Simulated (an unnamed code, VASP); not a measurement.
**CoSi2 in two plane-wave programs**

One calculation is typed for both programs; each brings its own data sets. How far apart do they land? The cell is taken from a series of runs on this material, whose earlier steps may have relaxed, scaled, displaced or heated it; both programs get it as it stands.

Method: plane waves, with VASP 6.6.1 beside it; PBEsol, in the unnamed code.

## (1) The structure

It takes space group Immm (No. 71, orthorhombic). Conventional cell: a = 3.754 Å, b = 3.794 Å, c = 5.284 Å, α = 90.00°, β = 90.00°, γ = 90.00°. Si has 4 Co at 2.30 to 2.31 Å nearest. Nearest to Co lie 8 Si at 2.30 to 2.31 Å. Farther neighbours are not listed.

Coordinates:

```
Si Co
1.0
     0.01419    2.66865    2.64178
     2.66865    0.01419    2.64178
     2.68284    2.68284    0.00000
Si Co
2 1
Direct
  0.24853 0.24853 0.25147
  0.75147 0.75147 0.74853
  0.00000 0.00000 0.00000
```

## (2) VASP: zone-centre phonons, PBEsol

Second derivatives magnify differences that forces hide, and they need a tight electronic threshold.

Lines of VASP's logs that name or quote its potential files are left out.

Input file INCAR:

```
SYSTEM = CoSi2
PREC = Accurate
ENCUT = 600
EDIFF = 1E-08
NELM = 120
ISMEAR = 1
SIGMA = 0.2
LREAL = .FALSE.
ALGO = Normal
GGA = PS
NBANDS = 14
LASPH = .TRUE.
LORBIT = 11
LWAVE = .FALSE.
LCHARG = .FALSE.
ISIF = 2
IBRION = 8
GGA_COMPAT = .FALSE.
KPAR = 2
```

Input file POSCAR:

```
CoSi2
1.0
    0.0141908916      2.6686468816      2.6417821461
    2.6686468816      0.0141908916      2.6417821461
    2.6828377732      2.6828377732      0.0000000000
Si Co
2 1
Direct
    0.2485312646      0.2485312646      0.2514687354
    0.7514687354      0.7514687354      0.7485312646
    0.0000000000      0.0000000000      0.0000000000
```

Input file KPOINTS:

```
Automatic mesh
0
Gamma
16 16 16
0 0 0
```

PAW data sets: Si and Co (PBE family, release 64).

Launch:

```sh
$ mpirun -np 2 vasp_std
```

Numbers of over 12 decimals in the logs are rounded to 6 here.

The log of the run:

```text
[banner, memory and clock lines left out]
running    2 mpi-ranks, on    1 nodes
 distrk:  each k-point on    1 cores,    2 groups
 distr:  one band on    1 cores,    1 groups

 POSCAR found type information on POSCAR SiCo
 POSCAR found :  2 types and       3 ions
|                                                                             |
|               ----> ADVICE to this user running VASP <----                  |
|                                                                             |
|     You enforced a specific xc type in the INCAR file but a different       |
|     [... a line on the potential file left out ...]
|     I HOPE YOU KNOW WHAT YOU ARE DOING!                                     |
|                                                                             |

 LDA part: xc-table for (Slater+PW92), standard interpolation
 POSCAR, INCAR and KPOINTS ok, starting setup
 FFT: planning ... GRIDC
 FFT: planning ... GRID_SOFT
 FFT: planning ... GRID
 WAVECAR not read
 entering main loop
       N       E                     dE             d eps       ncg     rms          rms(c)
DAV:   1     0.702118683222E+02    0.70212E+02   -0.76642E+03 17420   0.131E+03
DAV:   2    -0.184259553094E+02   -0.88638E+02   -0.80848E+02 18084   0.241E+02
DAV:   3    -0.225298468031E+02   -0.41039E+01   -0.39877E+01 22974   0.583E+01
DAV:   4    -0.226111560069E+02   -0.81309E-01   -0.81206E-01 20538   0.766E+00
DAV:   5    -0.226135961916E+02   -0.24402E-02   -0.24400E-02 23448   0.142E+00    0.153E+01
DAV:   6    -0.262611350029E+02   -0.36475E+01   -0.33010E+01 19992   0.123E+02    0.179E+01
DAV:   7    -0.210123796391E+02    0.52488E+01   -0.14223E+01 22210   0.964E+01    0.352E+00
DAV:   8    -0.210189077921E+02   -0.65282E-02   -0.99572E-01 21564   0.735E+00    0.194E+00
DAV:   9    -0.209796096111E+02    0.39298E-01   -0.10211E-01 21698   0.639E+00    0.467E-01
DAV:  10    -0.209791432768E+02    0.46633E-03   -0.72786E-03 26092   0.128E+00    0.117E-01
DAV:  11    -0.209789654730E+02    0.17780E-03   -0.68707E-04 25314   0.506E-01    0.411E-02
DAV:  12    -0.209789772044E+02   -0.11731E-04   -0.42200E-05 20776   0.545E-02    0.209E-02
DAV:  13    -0.209789751576E+02    0.20468E-05   -0.39993E-06 26224   0.275E-02    0.585E-03
DAV:  14    -0.209789751356E+02    0.22032E-07   -0.99811E-07 27288   0.144E-02    0.283E-03
DAV:  15    -0.209789752335E+02   -0.97923E-07   -0.13277E-07 25830   0.676E-03    0.748E-04
DAV:  16    -0.209789752502E+02   -0.16670E-07   -0.10567E-08 12966   0.128E-03    0.277E-04
DAV:  17    -0.209789752456E+02    0.45613E-08   -0.40519E-09 11688   0.660E-04
   1 F= -.20978975E+02 E0= -.20979235E+02  d E =0.778884E-03
 Linear response reoptimize wavefunctions to high precision
DAV:   1    -0.209789752473E+02   -0.17021E-08   -0.74661E-10 13692   0.387E-04
DAV:   2    -0.209789752473E+02   -0.15461E-10   -0.18380E-10 10908   0.124E-04
 Linear response DOF=           4
 Linear response progress:
  Degree of freedom:   1/  4
       N       E                     dE             d eps       ncg     rms          rms(c)
RMM:   1    -0.205921130407E-01   -0.20592E-01    0.27504E-02144217   0.131E+00
RMM:   2    -0.178759150770E-01    0.27162E-02   -0.83157E-04 80813   0.580E-01    0.100E-01
RMM:   3    -0.180965170357E-01   -0.22060E-03   -0.53212E-04 95478   0.177E-01    0.535E-02
RMM:   4    -0.183034173262E-01   -0.20690E-03   -0.89641E-05 89194   0.741E-02    0.866E-03
RMM:   5    -0.182911960279E-01    0.12221E-04   -0.77526E-06 99476   0.221E-02    0.550E-03
RMM:   6    -0.182667218527E-01    0.24474E-04   -0.15551E-06 99233   0.912E-03    0.132E-03
RMM:   7    -0.182789608149E-01   -0.12239E-04   -0.29800E-07 92302   0.434E-03    0.586E-04
RMM:   8    -0.182798340201E-01   -0.87321E-06   -0.43742E-08101019   0.172E-03    0.436E-04
RMM:   9    -0.182785145983E-01    0.13194E-05    0.22515E-08100053   0.599E-04    0.853E-05
RMM:  10    -0.182785666945E-01   -0.52096E-07    0.16252E-08104881   0.166E-04    0.208E-05
RMM:  11    -0.182785694837E-01   -0.27892E-08    0.16386E-08105289   0.519E-05    0.880E-06
 first order change of Fermi-energy  -0.13056E-04
 force on displaced ion       1 direction 1 :  -8.927   0.142  -0.000
 Linear response progress:
  Degree of freedom:   2/  4
       N       E                     dE             d eps       ncg     rms          rms(c)
RMM:   1    -0.205617448546E-01   -0.20562E-01    0.29404E-02 43031   0.131E+00
RMM:   2    -0.179145809907E-01    0.26472E-02   -0.90878E-04 24594   0.573E-01    0.102E-01
RMM:   3    -0.181261404003E-01   -0.21156E-03   -0.52354E-04 28677   0.178E-01    0.548E-02
RMM:   4    -0.183301527105E-01   -0.20401E-03   -0.11127E-04 23568   0.117E-01    0.386E-02
RMM:   5    -0.183342324504E-01   -0.40797E-05   -0.33226E-05 23259   0.797E-02    0.761E-03
RMM:   6    -0.183195470156E-01    0.14685E-04   -0.54733E-06 29771   0.169E-02    0.449E-03
RMM:   7    -0.183015233347E-01    0.18024E-04   -0.10761E-06 28917   0.791E-03    0.126E-03
RMM:   8    -0.183111329601E-01   -0.96096E-05   -0.17251E-07 27762   0.357E-03    0.306E-04
RMM:   9    -0.183113071845E-01   -0.17422E-06   -0.23561E-08 32467   0.111E-03    0.123E-04
RMM:  10    -0.183107421511E-01    0.56503E-06    0.92093E-09 29911   0.365E-04    0.419E-05
RMM:  11    -0.183109114776E-01   -0.16933E-06   -0.84911E-10 31069   0.139E-04    0.136E-05
RMM:  12    -0.183108993115E-01    0.12166E-07   -0.70978E-10 32456   0.460E-05    0.685E-06
RMM:  13    -0.183108895518E-01    0.97597E-08   -0.25284E-10 31899   0.170E-05    0.288E-06
 first order change of Fermi-energy  -0.76438E-02
 force on displaced ion       1 direction 3 :   0.000   0.000  -9.421
 Linear response progress:
  Degree of freedom:   3/  4
       N       E                     dE             d eps       ncg     rms          rms(c)
RMM:   1    -0.175942691630E+00   -0.17594E+00   -0.13374E-01 50215   0.268E+00
RMM:   2    -0.172332511855E+00    0.36102E-02   -0.30316E-03 43732   0.733E-01    0.193E-01
RMM:   3    -0.172259360764E+00    0.73151E-04   -0.56597E-04 48079   0.178E-01    0.113E-01
RMM:   4    -0.172861025506E+00   -0.60166E-03   -0.36111E-04 51236   0.134E-01    0.947E-03
RMM:   5    -0.172835350600E+00    0.25675E-04   -0.16500E-05 51743   0.348E-02    0.482E-03
RMM:   6    -0.172818719313E+00    0.16631E-04   -0.11883E-06 52742   0.883E-03    0.200E-03
RMM:   7    -0.172807999053E+00    0.10720E-04   -0.16577E-07 45587   0.454E-03    0.121E-03
RMM:   8    -0.172798792547E+00    0.92065E-05   -0.26963E-08 48052   0.211E-03    0.371E-04
RMM:   9    -0.172795585754E+00    0.32068E-05   -0.56358E-09 52037   0.702E-04    0.522E-05
RMM:  10    -0.172795188307E+00    0.39745E-06   -0.91879E-10 56240   0.172E-04    0.232E-05
RMM:  11    -0.172795020948E+00    0.16736E-06   -0.47279E-10 54269   0.626E-05    0.463E-06
RMM:  12    -0.172795050020E+00   -0.29072E-07   -0.56810E-10 55803   0.285E-05    0.198E-06
RMM:  13    -0.172795025176E+00    0.24843E-07   -0.53606E-10 58659   0.168E-05    0.494E-07
RMM:  14    -0.172795029829E+00   -0.46525E-08   -0.64686E-10 46635   0.127E-05    0.184E-07
 first order change of Fermi-energy   0.33029E-04
 force on displaced ion       3 direction 1 : -12.420   0.255  -0.000
 Linear response progress:
  Degree of freedom:   4/  4
       N       E                     dE             d eps       ncg     rms          rms(c)
RMM:   1    -0.175816753396E+00   -0.17582E+00   -0.13254E-01 28459   0.267E+00
RMM:   2    -0.172375786272E+00    0.34410E-02   -0.29922E-03 24761   0.725E-01    0.193E-01
RMM:   3    -0.172304010142E+00    0.71776E-04   -0.54842E-04 27194   0.175E-01    0.113E-01
RMM:   4    -0.172915959615E+00   -0.61195E-03   -0.36329E-04 28882   0.134E-01    0.913E-03
RMM:   5    -0.172886688582E+00    0.29271E-04   -0.15859E-05 29142   0.344E-02    0.486E-03
RMM:   6    -0.172871399121E+00    0.15289E-04   -0.12106E-06 29059   0.989E-03    0.317E-03
RMM:   7    -0.172860291028E+00    0.11108E-04   -0.24539E-07 24978   0.631E-03    0.108E-03
RMM:   8    -0.172848653971E+00    0.11637E-04   -0.59249E-08 30008   0.189E-03    0.389E-04
RMM:   9    -0.172845616773E+00    0.30372E-05   -0.96430E-09 25364   0.992E-04    0.206E-04
RMM:  10    -0.172844955527E+00    0.66125E-06   -0.13287E-09 26370   0.509E-04    0.335E-05
RMM:  11    -0.172844722360E+00    0.23317E-06   -0.87256E-10 30669   0.167E-04    0.127E-05
RMM:  12    -0.172844741647E+00   -0.19287E-07   -0.68510E-10 31329   0.487E-05    0.521E-06
RMM:  13    -0.172844694305E+00    0.47342E-07   -0.54867E-10 31547   0.241E-05    0.973E-07
RMM:  14    -0.172844697799E+00   -0.34937E-08   -0.44185E-10 32028   0.147E-05    0.533E-07
 first order change of Fermi-energy   0.63977E-04
 force on displaced ion       3 direction 3 :  -0.000  -0.000 -12.448
 Linear response finished
```

From OUTCAR (step 2):

```text
ion  position               nearest neighbor table
   1  0.249  0.249  0.251-   3 2.30   3 2.30   3 2.31   3 2.31   2 2.63   2 2.66   2 2.67   2 2.67
                             2 2.67   2 2.67
   2  0.751  0.751  0.749-   3 2.30   3 2.30   3 2.31   3 2.31   1 2.63   1 2.66   1 2.67   1 2.67
                             1 2.67   1 2.67
   3  0.000  0.000  0.000-   2 2.30   2 2.30   1 2.30   1 2.30   2 2.31   1 2.31   2 2.31   1 2.31

  LATTYP: Found a body centered orthorhombic cell.
 ALAT       =     3.7539676618
 B/A-ratio  =     1.0106921280
 C/A-ratio  =     1.4074613231

 Subroutine GETGRP returns: Found  8 space group operations
 (whereof  8 operations were pure point group operations)

The static configuration has the point symmetry D_2h.

 Found    621 irreducible k-points:

   k-points           NKPTS =    621   k-points in BZ     NKDIM =    621   number of bands    NBANDS=     14

   dimension x,y,z NGX =    30 NGY =   30 NGZ =   30
   dimension x,y,z NGXF=    60 NGYF=   60 NGZF=   60

   ENCUT  =  600.0 eV  44.10 Ry    6.64 a.u.   7.50  7.50  7.58*2*pi/ulx,y,z

   NELECT =      17.0000    total number of electrons

 k-points in reciprocal lattice and weights: Automatic mesh
   0.00000000  0.00000000  0.00000000       0.000
   0.06250000  0.00000000  0.00000000       0.001
   0.12500000  0.00000000  0.00000000       0.001
   0.18750000 -0.00000000  0.00000000       0.001
   0.25000000  0.00000000  0.00000000       0.001
   0.31250000 -0.00000000  0.00000000       0.001
   0.37500000 -0.00000000  0.00000000       0.001
   0.43750000 -0.00000000  0.00000000       0.001
   0.50000000  0.00000000  0.00000000       0.000
[...]
0.25000000  0.25000000  0.50000000       0.000
  -0.25000000  0.25000000  0.50000000       0.000

 average (electrostatic) potential at core
       1 -78.8963       2 -78.8963       3 -77.8252

  Total       -0.2472874     -0.2472874      0.0099276     -0.2535774      0.0000000      0.0000000
  in kB      -10.5296895    -10.5296895      0.4227244    -10.7975244      0.0000000      0.0000000
  external PRESSURE =      -6.8788849 kB  Pullay stress =       0.0000000 kB

  energy-cutoff  :      600.00
  volume of cell :       37.63
      direct lattice vectors                 reciprocal lattice vectors
     0.014190892  2.668646882  2.641782146    -0.188362513  0.188362513  0.189266174
     2.668646882  0.014190892  2.641782146     0.188362513 -0.188362513  0.189266174
     2.682837773  2.682837773  0.000000000     0.186369823  0.186369823 -0.189266174

 POSITION                                       TOTAL-FORCE (eV/Angst)
 -----------------------------------------------------------------------------------
      1.34142      1.34142      1.31313         0.000000      0.000000     -0.000447
      4.02426      4.02426      3.97043        -0.000000     -0.000000      0.000447
      0.00000      0.00000      0.00000         0.000000      0.000000     -0.000000
 -----------------------------------------------------------------------------------
    total drift:                                0.000000      0.000000     -0.000000

 Eigenvectors and eigenvalues of the dynamical matrix
 ----------------------------------------------------

   1 f  =   10.478838 THz    65.840481 2PiTHz  349.536411 cm-1    43.336972 meV
             X         Y         Z           dx          dy          dz
      1.341419  1.341419  1.313131    -0.000000    0.000000    0.707107
      4.024257  4.024257  3.970433    -0.000000    0.000000   -0.707107
      0.000000  0.000000  0.000000     0.000000   -0.000000   -0.000000

   2 f  =   10.377071 THz    65.201061 2PiTHz  346.141835 cm-1    42.916099 meV
             X         Y         Z           dx          dy          dz
      1.341419  1.341419  1.313131     0.357732   -0.357732    0.000000
      4.024257  4.024257  3.970433     0.357732   -0.357732   -0.000000
      0.000000  0.000000  0.000000    -0.494019    0.494019    0.000000

   3 f  =   10.285141 THz    64.623445 2PiTHz  343.075366 cm-1    42.535905 meV
             X         Y         Z           dx          dy          dz
      1.341419  1.341419  1.313131    -0.000000    0.000000   -0.505964
      4.024257  4.024257  3.970433    -0.000000    0.000000   -0.505964
      0.000000  0.000000  0.000000     0.000000   -0.000000    0.698571

   4 f  =   10.166176 THz    63.875968 2PiTHz  339.107132 cm-1    42.043907 meV
             X         Y         Z           dx          dy          dz
      1.341419  1.341419  1.313131    -0.357725   -0.357725    0.000000
      4.024257  4.024257  3.970433    -0.357725   -0.357725   -0.000000
      0.000000  0.000000  0.000000     0.494030    0.494030   -0.000000

   5 f  =   10.134503 THz    63.676958 2PiTHz  338.050621 cm-1    41.912916 meV
             X         Y         Z           dx          dy          dz
      1.341419  1.341419  1.313131     0.500000   -0.500000   -0.000000
      4.024257  4.024257  3.970433    -0.500000    0.500000    0.000000
      0.000000  0.000000  0.000000    -0.000000   -0.000000   -0.000000

   6 f  =    9.999443 THz    62.828351 2PiTHz  333.545505 cm-1    41.354353 meV
             X         Y         Z           dx          dy          dz
      1.341419  1.341419  1.313131    -0.500000   -0.500000   -0.000000
      4.024257  4.024257  3.970433     0.500000    0.500000    0.000000
      0.000000  0.000000  0.000000    -0.000000   -0.000000    0.000000

   7 f/i=    0.000037 THz     0.000233 2PiTHz    0.001238 cm-1     0.000154 meV
             X         Y         Z           dx          dy          dz
      1.341419  1.341419  1.313131     0.000000   -0.000000    0.493964
      4.024257  4.024257  3.970433     0.000000   -0.000000    0.493964
      0.000000  0.000000  0.000000     0.000000   -0.000000    0.715541

   8 f/i=    0.001166 THz     0.007328 2PiTHz    0.038904 cm-1     0.004824 meV
             X         Y         Z           dx          dy          dz
      1.341419  1.341419  1.313131    -0.349324    0.349324    0.000000
      4.024257  4.024257  3.970433    -0.349324    0.349324    0.000000
      0.000000  0.000000  0.000000    -0.505910    0.505910    0.000000

   9 f/i=    0.001357 THz     0.008526 2PiTHz    0.045261 cm-1     0.005612 meV
             X         Y         Z           dx          dy          dz
      1.341419  1.341419  1.313131     0.349332    0.349332    0.000000
      4.024257  4.024257  3.970433     0.349332    0.349332    0.000000
      0.000000  0.000000  0.000000     0.505900    0.505900    0.000000

 ELASTIC MODULI CONTR FROM IONIC RELAXATION (kBar)
 Direction    XX          YY          ZZ          XY          YZ          ZX
 --------------------------------------------------------------------------------
 XX          -0.5985     -0.5985      1.0245     18.3908     -0.0000      0.0000
 YY          -0.5985     -0.5985      1.0245     18.3908      0.0000     -0.0000
 ZZ           1.0245      1.0245     -1.7536    -31.4804     -0.0000      0.0000
 XY          18.3908     18.3908    -31.4804   -565.1224      0.0000      0.0000
 YZ          -0.0000      0.0000     -0.0000      0.0000   -626.7877     -0.5269
 ZX           0.0000     -0.0000      0.0000      0.0000     -0.5269   -620.4882
 --------------------------------------------------------------------------------
```

This run has no spin polarisation, so a moment on Co, if there is one, isn't seen. Its electron count is odd, so without a moment it is a metal by construction.

(Continued in part 2 of 2.)

[Lines on the potential files, build, host, timing and source positions are cut from VASP's logs without a mark.]

[Logs are printed without paths, hosts, clocks, repeated set-up lines and the standing remarks that a program may print on its own settings, such as how far it seeks lower states.]

[Hosts, paths, dates, database ids (printed as entryN), source tags and the programs' standing remarks are cut or masked in the printed files.]

[VASP runs that did not converge can be left out without a line of their own.]
